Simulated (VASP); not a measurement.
MoW, 2 atoms in the cell. It takes space group Cmmm (No. 65, orthorhombic). Conventional cell: a = 3.159 Å, b = 4.469 Å, c = 4.487 Å, α = 90.00°, β = 90.00°, γ = 90.00°. Mo (site symmetry mmm) is surrounded by 4 Mo at 2.74 Å and 4 W at 2.74 Å. Around W (site symmetry mmm) lie 4 W at 2.74 Å and 4 Mo at 2.74 Å. The cell comes from a database or a generator and needn't be the stable form of this composition.

- Program: VASP 6.6.1
- Task: single point
- Functional: PBE
- Potentials or basis: VASP PAW PBE potentials, release 64 (Mo_sv, W_sv)
- Cutoff: 520 eV
- k mesh: 6 × 6 × 4
- Occupations: gaussian, width 0.1 eV
- Spin: no spin polarisation
- Dipole correction: no
- Further INCAR settings: ALGO = Normal; EDIFF = 1e-06; NBANDS = 21

Potentials or basis: VASP PAW PBE potentials, release 64 (Mo_sv, W_sv).

Command:

```sh
$ cat potpaw_PBE.64/Mo_sv/POTCAR potpaw_PBE.64/W_sv/POTCAR > POTCAR
$ mpirun -np 1 vasp_std > vasp.out
```

Hardware: 1 thread of AMD EPYC 7R13 Processor (Zen 3), on a shared host.

Problem. How long does it take, and how much memory?

Solution. Wall time 20 s on 1 thread of AMD EPYC 7R13 Processor (Zen 3), with other jobs on the host, peak memory 0.12 GiB. Counts: scf iterations 13, k points 39.
